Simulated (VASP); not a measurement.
# CdAu (P-6m2) in VASP: notebook

The runs below take CdAu through single point, with PBEsol.

All numbers are computed with VASP 6.6.1; they aren't measurements. Logs are shortened: lines on timing, memory, paths and dates and some standing lists are left out, and cuts for length are marked.

## (1) The cell of the first run

It takes space group P-6m2 (No. 187, hexagonal). The conventional cell has a = 2.877 Å, b = 2.877 Å, c = 4.356 Å, α = 90.00°, β = 90.00°, γ = 120.00°. Within 3.6 Å of Cd (site symmetry -6m2) lie 6 Au at 2.74 Å and 6 Cd at 2.88 Å. Within 3.6 Å of Au (site symmetry -6m2) lie 6 Cd at 2.74 Å and 6 Au at 2.88 Å.

## (2) Single point, PBEsol

INCAR

```
PREC     = Accurate       # precision mode
ENCUT    = 630            # plane-wave cutoff, eV
EDIFF    = 1E-6           # SCF threshold, eV
ISMEAR   = 0              # smearing method
SIGMA    = 0.15           # smearing width, eV
LREAL    = False          # projectors in reciprocal space
LASPH    = True           # aspherical terms in the spheres
NELM     = 120            # most SCF steps
ALGO     = Normal         # electronic algorithm
ISIF     = 2              # what is computed and relaxed
LWAVE    = False          # write WAVECAR
LCHARG   = False          # write CHGCAR
GGA      = PS             # functional
NBANDS   = 26             # bands
GGA_COMPAT= False
```

KPOINTS

```
Automatic mesh
0
Gamma
  18 18 10
```

POSCAR

```
CdAu
1.0
    2.8774000000      0.0000000000      0.0000000000
   -1.4387000000      2.4919014968      0.0000000000
    0.0000000000      0.0000000000      4.3561000000
Cd Au
1 1
Direct
    0.0000000000      0.0000000000      0.0000000000
    0.3333333333      0.6666666667      0.5000000000
```

Potentials or basis: VASP PAW PBE potentials, release 64 (Cd_sv_GW, Au_sv_GW).

On the command line:

```sh
cat potpaw_PBE.64/Cd_sv_GW/POTCAR potpaw_PBE.64/Au_sv_GW/POTCAR > POTCAR
mpirun -np 1 vasp_std > vasp.out
```

OUTCAR:

```text
PREC = Accurate
   ENCUT = 630
   EDIFF = 1E-6
   ISMEAR = 0
   LREAL = False
   LASPH = True
   NELM = 120
   ISIF = 2
   GGA = PS

 ion  position               nearest neighbor table
   1  0.000  0.000  0.000-   2 2.74   2 2.74   2 2.74   2 2.74   2 2.74   2 2.74
   2  0.333  0.667  0.500-   1 2.74   1 2.74   1 2.74   1 2.74   1 2.74   1 2.74

  LATTYP: Found a hexagonal cell.
 ALAT       =     2.8774000000
 C/A-ratio  =     1.5139014388

  Lattice vectors:

 A1 = (   2.8774000000,   0.0000000000,   0.0000000000)
 A2 = (  -1.4387000000,   2.4919014968,   0.0000000000)
 A3 = (   0.0000000000,   0.0000000000,   4.3561000000)

Analysis of symmetry for initial positions (statically):
=====================================================================
 Subroutine PRICEL returns:
 Original cell was already a primitive cell.

 Routine SETGRP: Setting up the symmetry group for a
 hexagonal supercell.

 Subroutine GETGRP returns: Found 12 space group operations
 (whereof 12 operations were pure point group operations)
 out of a pool of 24 trial point group operations.

The static configuration has the point symmetry D_3h.

Analysis of symmetry for dynamics (positions and initial velocities):
=====================================================================
 Subroutine PRICEL returns:
 Original cell was already a primitive cell.

 Routine SETGRP: Setting up the symmetry group for a
 hexagonal supercell.

 Subroutine GETGRP returns: Found 12 space group operations
 (whereof 12 operations were pure point group operations)
 out of a pool of 24 trial point group operations.

The dynamic configuration has the point symmetry D_3h.

 Subroutine INISYM returns: Found 12 space group operations
 (whereof 12 operations are pure point group operations),
 and found     1 'primitive' translations

----------------------------------------------------------------------------------------

                                     Primitive cell

  volume of cell :      31.2341

  direct lattice vectors                    reciprocal lattice vectors
     2.877400000  0.000000000  0.000000000     0.347535970  0.200649986  0.000000000
    -1.438700000  2.491901497  0.000000000     0.000000000  0.401299972  0.000000000
     0.000000000  0.000000000  4.356100000     0.000000000  0.000000000  0.229563141

  length of vectors
     2.877400000  2.877400000  4.356100000     0.401299972  0.401299972  0.229563141

  position of ions in fractional coordinates (direct lattice)
[... 77 lines left out ...]
   ENCUT  =  630.0 eV  46.30 Ry    6.80 a.u.   5.89  5.89  8.92*2*pi/ulx,y,z
   NELM   =    120;   NELMIN=  2; NELMDL= -5     # of ELM steps
   EDIFF  = 0.1E-05   stopping-criterion for ELM
   LREAL  =      F    real-space projection
   EDIFFG = 0.1E-04   stopping-criterion for IOM
   NSW    =      0    number of steps for IOM
   IBRION =     -1    ionic relax: 0-MD 1-quasi-New 2-CG
   NFREE  =      0    steps in history (QN), initial steepest desc. (CG)
   ISIF   =      2    stress and relaxation
   ISYM   =      2    0-nonsym 1-usesym 2-fastsym
   POTIM  = 0.5000    time-step for ionic-motion
   TEBEG  =    0.0;   TEEND  =   0.0 temperature during run
   PSTRESS=    0.0 pullay stress
   NELECT =      39.0000    total number of electrons
   NUPDOWN=      -1.0000    fix difference up-down
   EMIN   =  10.00;   EMAX   =-10.00  energy-range for DOS
   EFERMI =   0.00;   METHOD = LEGACY
   ISMEAR =     0;   SIGMA  =   0.15  broadening in eV -4-tet -1-fermi 0-gaus
   EFERMI_NEDOS =   21; number of points for ismear=-14 and -15
   IALGO  =     38    algorithm
   IMIX   =      4    mixing-type and parameters
     AMIX     =   0.40;   BMIX     =  1.00
     AMIX_MAG =   1.60;   BMIX_MAG =  1.00
  volume/ion in A,a.u.               =      15.62       105.39
  Fermi-wavevector in a.u.,A,eV,Ry     =   1.762869  3.331339 42.282924  3.107707
  Thomas-Fermi vector in A             =   2.831157
   LORBIT       =      0    0 simple, 1 ext, 2 COOP (PROOUT), +10 PAW based schemes
   GGA     = PS    functional components
   LHFCALC =     F    Hartree Fock is set to
   AEXX    =    0.0000 exact exchange contribution
   IVDW    =     0    specifies the selected vdW correction
   LEPSILON=     F    determine dielectric tensor
   LRPA    =     F    only Hartree local field effects (RPA)
 non-spin polarized calculation
 Gauss-broadening in eV      SIGMA  =   0.15
  energy-cutoff  :      630.00
  volume of cell :       31.23
 maximum number of plane-waves:      1143
 NGX is ok and might be reduce to    24
   NGX = 11   NGY = 11   NGZ = 17

 number of electron      39.0000009 magnetization

 Free energy of the ion-electron system (eV)
  ---------------------------------------------------
  ext. energy  EPLUGINS =         0.00000000
  ---------------------------------------------------
  free energy    TOTEN  =        -4.43526234 eV

  energy without entropy =       -4.42769253  energy(sigma->0) =       -4.43147743

 E-fermi :  10.3009     XC(G=0): -13.7573

 val. band max:       10.2736879794   @ k =   0.2778   0.2222   0.4000
 cond. band min:      10.3085415393   @ k =   0.2778   0.0556   0.2000
 fundamental gap:      0.0348535599
 Fermi energy:        10.3009146622

 k-point     1 :       0.0000    0.0000    0.0000
  band No.  band energies     occupation
      1     -96.2471      2.00000
      2     -92.9655      2.00000
      3     -54.0227      2.00000
      4     -54.0205      2.00000
      5     -54.0205      2.00000
      6     -47.6199      2.00000
[... 685 lines left out ...]
     25      21.1867      0.00000
     26      23.9075      0.00000

 [... further k-points ...]

------------------------ aborting loop because EDIFF is reached ----------------------------------------

  FORCE on cell =-STRESS in cart. coord.  units (eV):
  Direction    XX          YY          ZZ          XY          YZ          ZX
  --------------------------------------------------------------------------------------
  -------------------------------------------------------------------------------------
  Total        5.0656627      5.0656626      6.4082329      0.0000000     -0.0000000      0.0000000
  in kB      259.8471127    259.8471127    328.7153016      0.0000000     -0.0000000      0.0000000
  external PRESSURE =     282.8031757 kB  Pullay stress =       0.0000000 kB

 VOLUME and BASIS-vectors are now :
 -----------------------------------------------------------------------------
  energy-cutoff  :      630.00
  volume of cell :       31.23
      direct lattice vectors                 reciprocal lattice vectors
     2.877400000  0.000000000  0.000000000     0.347535970  0.200649986  0.000000000
    -1.438700000  2.491901497  0.000000000     0.000000000  0.401299972  0.000000000
     0.000000000  0.000000000  4.356100000     0.000000000  0.000000000  0.229563141

 POSITION                                       TOTAL-FORCE (eV/Angst)
 -----------------------------------------------------------------------------------
      0.00000      0.00000      0.00000         0.000000     -0.000000      0.000000
     -0.00000      1.66127      2.17805        -0.000000      0.000000      0.000000
 -----------------------------------------------------------------------------------
    total drift:                                0.000001     -0.000000     -0.000000

  FREE ENERGIE OF THE ION-ELECTRON SYSTEM (eV)
  ---------------------------------------------------
  free  energy   TOTEN  =        -4.4352623350 eV

  energy  without entropy=       -4.4276925265  energy(sigma->0) =       -4.43147743
```

stdout:

```text
POSCAR found type information on POSCAR CdAu
 POSCAR found :  2 types and       2 ions
 scaLAPACK will be used
 -----------------------------------------------------------------------------
|                                                                             |
|                                                                             |
|     You enforced a specific xc type in the INCAR file but a different       |
|     I HOPE YOU KNOW WHAT YOU ARE DOING!                                     |
|                                                                             |
 -----------------------------------------------------------------------------

 LDA part: xc-table for (Slater+PW92), standard interpolation
 POSCAR, INCAR and KPOINTS ok, starting setup
 FFT: planning ... GRIDC
 FFT: planning ... GRID_SOFT
 FFT: planning ... GRID
 WAVECAR not read
 entering main loop
```

It took 2 min on 1 thread of Intel Xeon 6975P-C (Granite Rapids), shared host; peak memory 0.4 GiB.

Results:

```
Free energy            : -4.4353 eV
Pressure               : 28.3 GPa
Band gap on the k mesh : zero (an odd number of electrons rules out a gap without spin polarisation)
```

Stress tensor (GPa, compression positive):
```
25.98  0.00  0.00
 0.00 25.98  0.00
 0.00  0.00 32.87
```

Caveat: the stress differs along the axes, from 26 to 33 GPa; the PAW data sets were made with another functional, which shifts forces and pressure a little; spin-orbit coupling is left out, which moves the levels of the heavy elements.

(Continued in part 2 of 3.)

The gap in the log of VASP goes by the Fermi energy; the results here count the filled bands.